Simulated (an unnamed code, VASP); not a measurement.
## ZrS2: VASP beside the unnamed code

Aim: how closely do two programs agree when they are given the same cell, functional and k mesh? The cell comes out of the VASP series on this material, whose earlier steps may have relaxed, scaled or displaced it; both programs get it as it stands.

Method: plane waves, with VASP 6.6.1 beside it; zone-centre phonons at LDA, in the unnamed code.

**1. Starting point**

Symmetry: P-3m1, No. 164, trigonal system. Conventional cell: a = 3.597 Å, b = 3.597 Å, c = 5.638 Å, α = 90.00°, β = 90.00°, γ = 120.00°. Nearest to Zr lie 6 S at 2.53 Å. Nearest to S lie 3 Zr at 2.53 Å. Farther neighbours and most contacts between anions are not listed.

**2. The unnamed code: zone-centre phonons, LDA**

The unnamed code runs on its default PAW (the set named soft_2) files.

Second derivatives magnify differences that forces hide, and they need a tight electronic threshold.

input.yaml reads:

```yaml
crystal:
  lattice:
    - [3.5966048044, 0.0, 0.0]
    - [-1.7983024022, 3.1147511279, 0.0]
    - [0.0, 0.0, 5.6381055781]
  atoms:
    - { symbol: Zr, position: [0.0, 0.0, 0.0] }
    - { symbol: S, position: [0.66666667, 0.33333333, 0.7424126878] }
    - { symbol: S, position: [0.33333333, 0.66666667, 0.2575873122] }
hamiltonian:
  xc: lda
  pseudopotentials: { kind: paw }
kpoints:
  mp_grid: { grid: [7, 7, 4] }
scf:
  occupations: { method: fixed }
phonons:
  method: dfpt
  qpoints: [[0, 0, 0]]
  dielectric: true
  rigid_motions: translations
```

On the command line:

```sh
> dft run input.yaml --threads 4 --pin off --max-ram 9216MiB --backend cpu --events-out ev --progress --plain --runs-dir out
```

Numbers of over 12 decimals in the logs are rounded to 6 here.

The log of the run:

```text
Engine: dft, aarch64-unknown-linux-gnu
Pseudopotentials: kind: paw
Pseudopotential: Zr, paw, valence charge 12, recommended cutoff 420 eV (normal), Zr.paw
Pseudopotential: S, paw, valence charge 6, recommended cutoff 420 eV (normal), S.paw
Functional definition: SPW92
  exchange = slater_x
  correlation = pw_c
Crystal: 3 atoms, lattice volume = 63.161 Å³
Basis set: ecut = 420 eV, 1231 PW (Γ), exchange–correlation on 50×50×80 points (8 copies of the dense FFT grid, shifted against one another)
Bands: 16, of which v1, the nominal top of the filled ones, is band 12 counted from 1 (11 counted from 0)
Symmetry: 12 space group operations
k-points: 60 of 196 (irreducible under 2 space group operations, time reversal used)
Non-local potential: Zr, projectors of the file, l = 0: 3, l = 1: 2, l = 2: 2, l = 3: 2
Non-local potential: S, projectors of the file, l = 0: 2, l = 1: 2, l = 2: 2
PAW form: soft (Blöchl's): semilocal exchange-correlation on the pseudo side does not see the compensation charge
PAW frozen core: Zr, regenerated for the run's functional, and the local potential with it (the file was generated under x = pbe(κ = 0.804, μ = 0.219515), c = pbe(β = 0.066725))
PAW frozen core: S, regenerated for the run's functional, and the local potential with it (the file was generated under x = pbe(κ = 0.804, μ = 0.219515), c = pbe(β = 0.066725))
PAW one-centre angular grid: Zr, 590 points (default); XC on 64 Gauss nodes
PAW one-centre angular grid: S, 110 points (default); XC on 64 Gauss nodes
Initial density: superposition of atomic densities (neutral atoms: chi_scale 0, normalization atom), corrected by the library's trained network
Initial wavefunctions: pseudopotential atomic-orbital guess
Functional: x = slater, c = lda
SCF iter   1: F=—  HF=-5821.277626 eV  |F-HF|=—  |Δ(HF+E_count)|=         —  Δρ=6.49e-3  dr2=3.74e-2  ethr=1.77e-3  ⟨swp⟩=4.7  Hψ=4696  notcnv=0  defer=93
preconditioner: auto → Resta (q_TF=auto, 2.322 Å⁻¹)  ε∞=6.6  [insulator: Δε(μ)=0.442 eV  Ē_g=7.881 eV  n_scr=22 (ndim 8)  ℏωp=18.7 eV  f_vac=0.007  ε∞_Penn≈6.6]
SCF iter   2: F=—  HF=-5821.270881 eV  |F-HF|=—  |Δ(HF+E_count)|=   6.74e-3  Δρ=2.95e-3  dr2=2.71e-3  ethr=1.56e-4  ⟨swp⟩=2.0  Hψ=1558  notcnv=0  defer=120
SCF iter   3: F=—  HF=-5821.270422 eV  |F-HF|=—  |Δ(HF+E_count)|=   4.59e-4  Δρ=1.27e-3  dr2=6.41e-4  ethr=1.13e-5  ⟨swp⟩=1.0  Hψ=960  notcnv=0  defer=120
SCF iter   4: F=—  HF=-5821.270337 eV  |F-HF|=—  |Δ(HF+E_count)|=   8.55e-5  Δρ=1.36e-4  dr2=2.15e-5  ethr=2.67e-6  ⟨swp⟩=1.6  Hψ=1194  notcnv=0
SCF iter   5: F=—  HF=-5821.270338 eV  |F-HF|=—  |Δ(HF+E_count)|=   1.14e-6  Δρ=3.62e-5  dr2=9.97e-7  ethr=8.98e-8  ⟨swp⟩=2.4  Hψ=1442  notcnv=0
SCF iter   6: F=—  HF=-5821.270337 eV  |F-HF|=—  |Δ(HF+E_count)|=   2.45e-7  Δρ=5.27e-6  dr2=2.40e-8  ethr=4.15e-9  ⟨swp⟩=2.0  Hψ=1408  notcnv=0
SCF iter   7: F=—  HF=-5821.270337 eV  |F-HF|=—  |Δ(HF+E_count)|=   9.49e-9  Δρ=1.03e-6  dr2=9.46e-10  ethr=1.00e-10  ⟨swp⟩=2.4  Hψ=1461  notcnv=0
SCF iter   8: F=-5821.270337 eV  HF=-5821.270337 eV  |F-HF|=0.00e0  |Δ(HF+E_count)|=  2.76e-10  Δρ=2.38e-7  dr2=4.08e-11  ethr=1.00e-12  ⟨swp⟩=7.0  Hψ=5344  notcnv=0
SCF 1 converged in 8 iterations: F = -5821.270337 eV  dr2 = 4.08e-11
  greatest PAW one-centre occupation: 0.997 electrons in one spin orbital (limit 2), on the Zr atom at site 0 (counted from 0), in its partial waves of l = 0
NSCF: frozen V_eff on 23 k-points
DFPT response loops at Γ: preconditioner auto → Resta (q_TF=auto, 2.322 Å⁻¹)  ε∞=10.8 (no band partly filled); β = 1.00, the filter's whole step (`scf.mixing.beta` (0.50) is not read by the response loops at its default; to damp them type it under 1.00, their step now; it binds the ground state too); Broyden in place of MSR1
── the response to a field inside a basis, on 12×12×8 k-points: an SCF that follows is theirs, and a resumed run solves both again ──
Bands: 13, of which v1, the nominal top of the filled ones, is band 12 counted from 1 (11 counted from 0)
k-points: 312 of 1152 (irreducible under 4 space group operations)
Initial density: handed on by an earlier stage of this run
Initial wavefunctions: pseudopotential atomic-orbital guess (no wavefunctions were taken with the density)
Eigensolver: Dense (312 Hₖ)
SCF iter   1: F=—  HF=-5821.274339 eV  |F-HF|=—  |Δ(HF+E_count)|=         —  Δρ=2.79e-4  dr2=7.94e-5  ethr=1.00e-1
preconditioner: auto → Resta (q_TF=auto, 2.322 Å⁻¹)  ε∞=9.7  [insulator: Δε(μ)=0.552 eV  Ē_g=6.319 eV  n_scr=22 (ndim 8)  ℏωp=18.7 eV  f_vac=0.004  ε∞_Penn≈9.7]
SCF iter   2: F=—  HF=-5821.274321 eV  |F-HF|=—  |Δ(HF+E_count)|=   1.77e-5  Δρ=1.06e-4  dr2=4.92e-6  ethr=3.31e-7
SCF iter   3: F=—  HF=-5821.274320 eV  |F-HF|=—  |Δ(HF+E_count)|=   1.10e-6  Δρ=4.38e-5  dr2=8.01e-7  ethr=2.05e-8
SCF iter   4: F=-5821.274320 eV  HF=-5821.274320 eV  |F-HF|=8.59e-10  |Δ(HF+E_count)|=   1.67e-7  Δρ=4.69e-6  dr2=1.27e-8  ethr=3.34e-9
SCF 1 converged in 4 iterations: F = -5821.274320 eV  dr2 = 1.27e-8
DFPT response loops at Γ: preconditioner auto → Resta (q_TF=auto, 2.322 Å⁻¹)  ε∞=10.4 (no band partly filled); β = 1.00, the filter's whole step (`scf.mixing.beta` (0.50) is not read by the response loops at its default; to damp them type it under 1.00, their step now; it binds the ground state too); Broyden in place of MSR1
WARN: field response: ε∞ stands inside a basis, on 12×12×8 points; the force constants stand on the 7×7×4 k-mesh, whose period is 10.60 times the interband length at k = (0.0000, 0.0000, 0.0000), direct gap 1.271 eV, under 14: take them and everything formed from them as unconverged, and compare with a denser kpoints.mp_grid
SCF converged after 8 iterations
Free energy (F): -5821.270337 eV
Harris-Foulkes:  -5821.270337 eV  (|F-HF|=0.00e0)
Internal energy: -5821.270337 eV  (E = F + TS)
E sigma→0 (E₀):  -5821.270337 eV
Fermi energy:    8.116038 eV
--- Per-component energies (eV) ---
  E_band       = -145.947833
  E_kinetic    = 549.905175
  E_local      = -1198.058039  (includes V_loc(G=0)·N_el)
  E_nonlocal   = 141.044736
  E_hartree    = 411.517930
  E_xc         = -354.620106
  E_vxc        = -368.140447  (∫ρ·V_xc dr)
  E_paw        = -3986.190808  (= ΣΔE_a)
  E_vpaw       = -93.735079  (= ΣTr[D̂ρ^β])
  E_aug_tail   = 0.000025  (compensation charges beyond the density's cutoff)
  E_ewald      = -1385.546046
  E_core_change = 0.676796  (= ΣΔE_core)
  E_smearing   = -0.000000  (= −TS)
  E_closure    = -0.000000  (closes the sum)
  Σ components = -5821.270337   (vs F -5821.270337, Δ=0.00e0)
--- Band table (eV; the first three rows and the last of 60) ---
  k-point 0: bands = [... 8 lower, 5.0017, 7.8586, 7.8586, 8.1160, 9.3870, 9.3870, 10.0745, 12.7223]
  k-point 1: bands = [... 8 lower, 5.0351, 7.0162, 7.7366, 7.7366, 9.3559, 9.3559, 10.4135, 13.0221]
  k-point 2: bands = [... 8 lower, 5.0704, 5.7147, 7.6196, 7.6196, 9.3236, 9.3236, 10.5448, 13.3558]
  k-point 59: bands = [... 8 lower, 5.2054, 5.6712, 5.8589, 6.4857, 9.6404, 10.4461, 11.4978, 12.8567]
--- Phonons (Γ-DFPT): 4 representative perturbations + reference, on 60 of 196 k-points (Σ response iterations 12) ---
  k mesh reduced under 2 symmetry operations, with k and −k counted as one. Each operation leaves every solved perturbation unchanged. A smaller set is not considered because the run solves the response to a homogeneous field
  ASR residual: 1.919e-4 → 0.000e0 eV/Å²; symmetrization residual: 2.242e-6 eV/Å²
  ASR residual per site (eV/Å²): 1.92e-4 5.54e-5 5.54e-5
  Γ frequencies (cm⁻¹): 0.00 0.00 0.00 158.01 158.01 254.61 254.61 321.17 325.71
  ε∞ (high-frequency dielectric tensor):
       13.187626     0.000000     0.000000
        0.000000    13.187626    -0.000000
        0.000000    -0.000000     7.590837
  ε⁰ (static dielectric tensor: ions relaxed, cell fixed):
       54.191504     0.000000     0.000000
        0.000000    54.191504     0.000000
        0.000000     0.000000     8.573209
  ε⁰ − ε∞ (ionic part):
       41.003878     0.000000     0.000000
        0.000000    41.003878     0.000000
        0.000000     0.000000     0.982372
  softest optical mode at Γ: 158.01 cm⁻¹; the repairs (sum rule, projections) moved no ω² at Γ by more than (0.86 cm⁻¹)²
  Born effective charges Z* (e; rows j = field, columns β = displacement):
    site 0:
         7.03412    0.00000    0.00000
         0.00000    7.03412    0.00000
         0.00000    0.00000    2.24434
    site 1:
        -3.51706    0.00000   -0.00000
         0.00000   -3.51706   -0.00000
        -0.00000   -0.00000   -1.12217
    site 2:
        -3.51706   -0.00000    0.00000
        -0.00000   -3.51706   -0.00000
         0.00000   -0.00000   -1.12217
  Z* charge neutrality: 5.253e-3 e pre-enforcement
  solved inside a basis spanned on kpoints, on 12×12×8 k-points, its susceptibility summed on 18×18×10: ε∞ is read to err by 5.8e-2, Z* by 6.7e-2 e (field_mesh: kpoints solves on kpoints); Z* is corrected for what the basis lacks
  optical modes at Γ without the LO–TO term, one row a degenerate level:
      ω (cm⁻¹)  modes    IR ((D/Å)²/amu)
        158.01      2            60.6328
        254.61      2             0.0000
        321.17      1             0.0000
        325.71      1             3.0863
  optical modes at Γ + LO–TO along q̂ = [1.0000, 0.0000, 0.0000]:
      ω (cm⁻¹)  modes    IR ((D/Å)²/amu)
        158.01      1            30.3164
        254.61      2             0.0000
[...]
optical modes at Γ + LO–TO along q̂ = [0.0000, 1.0000, 0.0000]:
      ω (cm⁻¹)  modes    IR ((D/Å)²/amu)
[...]
254.61      2             0.0000
        320.31      1            30.3164
        321.17      1             0.0000
        325.71      1             3.0863
  optical modes at Γ + LO–TO along q̂ = [0.0000, 0.0000, 1.0000]:
      ω (cm⁻¹)  modes    IR ((D/Å)²/amu)
        158.01      2            60.6328
        254.61      2             0.0000
        321.17      1             0.0000
        346.15      1             3.0863
--- Phonons (arbitrary-q DFPT): 1 explicit q-point ---
  q = [0, 0, 0] (of the zone-centre solve; hermiticity 2.83e-7, symmetrization 8.72e-8): -0.00 0.00 0.00 158.01 158.01 254.61 254.61 321.17 325.71
  sum rule: each row above includes the acoustic sum rule's correction from the zone centre's row sums; it moved no ω² by more than (0.76 cm⁻¹)²
```

Elapsed: 53 s, on 4 threads of Arm Neoverse V1, shared host; peak memory 1.2 GiB; 3.4 min of CPU time.

Reading the cycles: dr2 is the Hartree energy of the density residual (eV), the measure of convergence; HF is the Harris–Foulkes estimate of the energy, which meets the free energy F at convergence.

(Part 1 of 3 ends here.)

[Lines on the potential files, build, host, timing and source positions are cut from VASP's logs without a mark.]

[Logs are printed without paths, hosts, clocks, repeated set-up lines and the standing remarks that a program may print on its own settings, such as how far it seeks lower states.]

[Hosts, paths, dates, database ids (printed as entryN), source tags and the programs' standing remarks are cut or masked in the printed files.]
